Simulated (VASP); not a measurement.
# SmS (Fm-3m) in VASP: single point with PBEsol

Aim: the single point of SmS with PBEsol.

Program: VASP 6.6.1. These are calculated values, not measurements. Logs are shortened: lines on timing, memory, paths and dates and some standing lists are left out, and cuts for length are marked.

## 1. The cell of the first run

Symmetry: Fm-3m, No. 225, cubic system. The conventional cell has a = 5.880 Å, b = 5.880 Å, c = 5.880 Å, α = 90.00°, β = 90.00°, γ = 90.00°. Within 3.9 Å of Sm (site symmetry m-3m) lie 6 S at 2.94 Å. Within 3.9 Å of S (site symmetry m-3m) lie 6 Sm at 2.94 Å.

## 2. Single point, PBEsol, collinear spin, ferromagnetic start

Input file INCAR:

```
SYSTEM = SmS
PREC = Accurate
ENCUT = 520
EDIFF = 1E-6
ISMEAR = -1
SIGMA = 0.05
LREAL = .False.
LASPH = .True.
NELM = 150
ALGO = Normal
ISIF = 2
LWAVE = .False.
LCHARG = .True.
ISPIN = 2
MAGMOM = 5 0
LORBIT = 11
LMAXMIX = 6
GGA = PS
LELF = .True.
LVHAR = .True.
NBANDS = 22
```

Input file KPOINTS:

```
Automatic mesh
0
Gamma
  11 11 11
  0 0 0
```

Input file POSCAR:

```
SmS
1.0
    0.0000000000      2.9400000000      2.9400000000
    2.9400000000      0.0000000000      2.9400000000
    2.9400000000      2.9400000000      0.0000000000
Sm S
1 1
Direct
    0.5000000000      0.5000000000      0.5000000000
    0.0000000000      0.0000000000      0.0000000000
```

Potentials or basis: VASP PAW PBE potentials, release 64 (Sm, S).

Run with:

```bash
cat potpaw_PBE.64/Sm/POTCAR potpaw_PBE.64/S/POTCAR > POTCAR
mpirun -np 1 vasp_std > vasp.out
```

OUTCAR:

```text
SYSTEM = SmS
   PREC = Accurate
   ENCUT = 520
   EDIFF = 1E-6
   ISMEAR = -1
   LREAL = .False.
   LASPH = .True.
   NELM = 150
   ISIF = 2
   ISPIN = 2
   LORBIT = 11
   GGA = PS

 ion  position               nearest neighbor table
   1  0.500  0.500  0.500-   2 2.94   2 2.94   2 2.94   2 2.94   2 2.94   2 2.94
   2  0.000  0.000  0.000-   1 2.94   1 2.94   1 2.94   1 2.94   1 2.94   1 2.94

  LATTYP: Found a face centered cubic cell.
 ALAT       =     5.8800000000

  Lattice vectors:

 A1 = (   0.0000000000,   2.9400000000,   2.9400000000)
 A2 = (   2.9400000000,   0.0000000000,   2.9400000000)
 A3 = (   2.9400000000,   2.9400000000,   0.0000000000)

Analysis of symmetry for initial positions (statically):
=====================================================================
 Subroutine PRICEL returns:
 Original cell was already a primitive cell.

 Routine SETGRP: Setting up the symmetry group for a
 face centered cubic supercell.

 Subroutine GETGRP returns: Found 48 space group operations
 (whereof 48 operations were pure point group operations)
 out of a pool of 48 trial point group operations.

The static configuration has the point symmetry O_h .

Analysis of symmetry for dynamics (positions and initial velocities):
=====================================================================
 Subroutine PRICEL returns:
 Original cell was already a primitive cell.

 Routine SETGRP: Setting up the symmetry group for a
 face centered cubic supercell.

 Subroutine GETGRP returns: Found 48 space group operations
 (whereof 48 operations were pure point group operations)
 out of a pool of 48 trial point group operations.

The dynamic configuration has the point symmetry O_h .

Analysis of structural, dynamic, and magnetic symmetry:
=====================================================================
 Subroutine PRICEL returns:
 Original cell was already a primitive cell.

 Routine SETGRP: Setting up the symmetry group for a
 face centered cubic supercell.

 Subroutine GETGRP returns: Found 48 space group operations
 (whereof 48 operations were pure point group operations)
 out of a pool of 48 trial point group operations.

The overall configuration has the point symmetry O_h .

 Subroutine INISYM returns: Found 48 space group operations
 (whereof 48 operations are pure point group operations),
 and found     1 'primitive' translations

----------------------------------------------------------------------------------------

                                     Primitive cell

  volume of cell :      50.8244

  direct lattice vectors                    reciprocal lattice vectors
     0.000000000  2.940000000  2.940000000    -0.170068027  0.170068027  0.170068027
     2.940000000  0.000000000  2.940000000     0.170068027 -0.170068027  0.170068027
     2.940000000  2.940000000  0.000000000     0.170068027  0.170068027 -0.170068027

  length of vectors
     4.157787873  4.157787873  4.157787873     0.294566464  0.294566464  0.294566464

  position of ions in fractional coordinates (direct lattice)
     0.500000000  0.500000000  0.500000000
     0.000000000  0.000000000  0.000000000

  ion indices of the primitive-cell ions
   primitive index   ion index
                 1           1
                 2           2

----------------------------------------------------------------------------------------

 KPOINTS: Automatic mesh

Automatic generation of k-mesh.
 Grid dimensions read from file:
 generate k-points for:   11   11   11

 Generating k-lattice:

  Cartesian coordinates                     Fractional coordinates (reciprocal lattice)
    -0.015460730  0.015460730  0.015460730     0.090909091  0.000000000  0.000000000
     0.015460730 -0.015460730  0.015460730     0.000000000  0.090909091  0.000000000
     0.015460730  0.015460730 -0.015460730     0.000000000  0.000000000  0.090909091

  Length of vectors
     0.026778769  0.026778769  0.026778769

  Shift w.r.t. Gamma in fractional coordinates (k-lattice)
     0.000000000  0.000000000  0.000000000

 Subroutine IBZKPT returns following result:
 ===========================================

 Found     56 irreducible k-points:

 Following reciprocal coordinates:
            Coordinates               Weight
  0.000000  0.000000  0.000000      1.000000
  0.090909  0.000000  0.000000      8.000000
  0.181818  0.000000  0.000000      8.000000
  0.272727  0.000000  0.000000      8.000000
  0.363636  0.000000  0.000000      8.000000
  0.454545  0.000000  0.000000      8.000000
[... 16 lines left out ...]
 -0.272727  0.181818  0.000000     24.000000
 -0.181818  0.181818  0.000000     12.000000
 [... further k-points ...]
   k-points           NKPTS =     56   k-points in BZ     NKDIM =     56   number of bands    NBANDS=     22
   number of dos      NEDOS =    301   number of ions     NIONS =      2
   total plane-waves  NPLWV =  32768
   dimension x,y,z NGX =    32 NGY =   32 NGZ =   32
   dimension x,y,z NGXF=    64 NGYF=   64 NGZF=   64
   ions per type =               1   1
   NGX,Y,Z   is equivalent  to a cutoff of  12.79, 12.79, 12.79 a.u.
   NGXF,Y,Z  is equivalent  to a cutoff of  25.59, 25.59, 25.59 a.u.
 SYSTEM =  SmS
   PREC   = accura    normal or accurate (medium, high low for compatibility)
   ISTART =      0    job   : 0-new  1-cont  2-samecut
   ICHARG =      2    charge: 1-file 2-atom 10-const
   ISPIN  =      2    spin polarized calculation?
   LNONCOLLINEAR =      F non collinear calculations
   LSORBIT =      F    spin-orbit coupling
   LASPH  =      T    aspherical Exc in radial PAW
   ENCUT  =  520.0 eV  38.22 Ry    6.18 a.u.   7.73  7.73  7.73*2*pi/ulx,y,z
   NELM   =    150;   NELMIN=  2; NELMDL= -5     # of ELM steps
   EDIFF  = 0.1E-05   stopping-criterion for ELM
   LREAL  =      F    real-space projection
   EDIFFG = 0.1E-04   stopping-criterion for IOM
   NSW    =      0    number of steps for IOM
   IBRION =     -1    ionic relax: 0-MD 1-quasi-New 2-CG
   NFREE  =      0    steps in history (QN), initial steepest desc. (CG)
   ISIF   =      2    stress and relaxation
   ISYM   =      2    0-nonsym 1-usesym 2-fastsym
   POTIM  = 0.5000    time-step for ionic-motion
   TEBEG  =    0.0;   TEEND  =   0.0 temperature during run
   PSTRESS=    0.0 pullay stress
   NELECT =      22.0000    total number of electrons
   NUPDOWN=      -1.0000    fix difference up-down
   EMIN   =  10.00;   EMAX   =-10.00  energy-range for DOS
   EFERMI =   0.00;   METHOD = LEGACY
   ISMEAR =    -1;   SIGMA  =   0.05  broadening in eV -4-tet -1-fermi 0-gaus
   EFERMI_NEDOS =   21; number of points for ismear=-14 and -15
   IALGO  =     38    algorithm
   IMIX   =      4    mixing-type and parameters
     AMIX     =   0.40;   BMIX     =  1.00
     AMIX_MAG =   1.60;   BMIX_MAG =  1.00
  volume/ion in A,a.u.               =      25.41       171.49
  Fermi-wavevector in a.u.,A,eV,Ry     =   1.238393  2.340223 20.866120  1.533617
  Thomas-Fermi vector in A             =   2.372920
   LORBIT       =     11    0 simple, 1 ext, 2 COOP (PROOUT), +10 PAW based schemes
   GGA     = PS    functional components
   LHFCALC =     F    Hartree Fock is set to
   AEXX    =    0.0000 exact exchange contribution
   IVDW    =     0    specifies the selected vdW correction
   LEPSILON=     F    determine dielectric tensor
   LRPA    =     F    only Hartree local field effects (RPA)
 spin polarized calculation
  energy-cutoff  :      520.00
  volume of cell :       50.82
 maximum number of plane-waves:      1387
   NGX = 15   NGY = 15   NGZ = 15

 number of electron      21.9999998 magnetization       5.9140369

 Free energy of the ion-electron system (eV)
  ---------------------------------------------------
  ext. energy  EPLUGINS =         0.00000000
  ---------------------------------------------------
  free energy    TOTEN  =       -18.45717534 eV

  energy without entropy =      -18.37255118  energy(sigma->0) =      -18.41486326

 E-fermi :   4.4886     XC(G=0): -10.0665

 val. band max:        4.4885581211   @ k =  -0.3636   0.4545   0.1818
 cond. band min:       4.4886939284   @ k =  -0.3636   0.4545   0.0909
 fundamental gap:      0.0001358073
 Fermi energy:         4.4885866093

 spin component 1

 k-point     1 :       0.0000    0.0000    0.0000
  band No.  band energies     occupation
      1     -35.5348      1.00000
      2     -15.0662      1.00000
      3     -15.0662      1.00000
      4     -15.0662      1.00000
      5      -9.0344      1.00000
      6       1.7158      1.00000
[... 14 lines left out ...]
     21       6.2959      0.00000
     22      11.8333      0.00000
[... 552 lines left out ...]
  band No.  band energies     occupation
      1     -35.5214      1.00000
      2     -15.3249      1.00000
      3     -15.1454      1.00000
      4     -15.0781      1.00000
      5      -8.4501      1.00000
      6      -0.1480      1.00000
[... 14 lines left out ...]
     21       9.7136      0.00000
     22      12.8548      0.00000

 [... further k-points ...]

 spin component 2

 k-point     1 :       0.0000    0.0000    0.0000
  band No.  band energies     occupation
      1     -32.9516      1.00000
      2     -13.1344      1.00000
      3     -13.1344      1.00000
      4     -13.1344      1.00000
      5      -9.0161      1.00000
      6       1.8795      1.00000
[... 14 lines left out ...]
     21       8.5057      0.00000
     22      12.8709      0.00000
[... 552 lines left out ...]
  band No.  band energies     occupation
      1     -32.9340      1.00000
      2     -13.5173      1.00000
      3     -13.2346      1.00000
      4     -13.1454      1.00000
      5      -8.3474      1.00000
      6       0.0654      1.00000
[... 14 lines left out ...]
     21      10.5301      0.00000
     22      13.6186      0.00000

 [... further k-points ...]
[... 5 lines left out ...]
  --------------------------------------------------------------------------------------
  -------------------------------------------------------------------------------------
  Total       -1.6435498     -1.6435498     -1.6435498     -0.0000000      0.0000000      0.0000000
  in kB      -51.8109402    -51.8109402    -51.8109402     -0.0000000      0.0000000      0.0000000
  external PRESSURE =     -51.8109402 kB  Pullay stress =       0.0000000 kB

 VOLUME and BASIS-vectors are now :
 -----------------------------------------------------------------------------
  energy-cutoff  :      520.00
  volume of cell :       50.82
      direct lattice vectors                 reciprocal lattice vectors
     0.000000000  2.940000000  2.940000000    -0.170068027  0.170068027  0.170068027
     2.940000000  0.000000000  2.940000000     0.170068027 -0.170068027  0.170068027
     2.940000000  2.940000000  0.000000000     0.170068027  0.170068027 -0.170068027

 POSITION                                       TOTAL-FORCE (eV/Angst)
 -----------------------------------------------------------------------------------
      2.94000      2.94000      2.94000         0.000000     -0.000000      0.000000
      0.00000      0.00000      0.00000        -0.000000      0.000000     -0.000000
 -----------------------------------------------------------------------------------
    total drift:                               -0.000000     -0.000000      0.000000

  FREE ENERGIE OF THE ION-ELECTRON SYSTEM (eV)
  ---------------------------------------------------
  free  energy   TOTEN  =       -18.4571753437 eV

  energy  without entropy=      -18.3725511818  energy(sigma->0) =      -18.41486326

 total charge

# of ion       s       p       d       f       tot
--------------------------------------------------
    1        2.015   5.649   0.362   5.557  13.583
    2        1.312   2.406   0.000   0.000   3.718
--------------------------------------------------
tot          3.327   8.055   0.362   5.557  17.301

 magnetization (x)

# of ion       s       p       d       f       tot
--------------------------------------------------
    1       -0.016  -0.084   0.101   5.517   5.517
    2       -0.008  -0.072   0.000   0.000  -0.079
--------------------------------------------------
tot         -0.024  -0.156   0.101   5.517   5.438
```

It used 360 s of CPU time on 1 thread of AMD EPYC 7R13 Processor (Zen 3), with other jobs on the host.

What came out:

```yaml
Free_energy: -18.4572 eV
Pressure: -5.2 GPa
Net_moment: 5.91 μB per cell
Site_moments: Sm +5.52; S -0.08 μB
Valence_electrons_inside_the_program's_atomic_spheres: Sm 13.58; S 3.72
```

Caveat: the magnetic or orbital state may not be the lowest; the PAW data sets were made with another functional, which shifts forces and pressure a little; spin-orbit coupling is left out, which moves the levels of the heavy elements; without U or exact exchange the f levels are misplaced, which can shift volumes. The state reached can hang on the start; a lower one may exist.
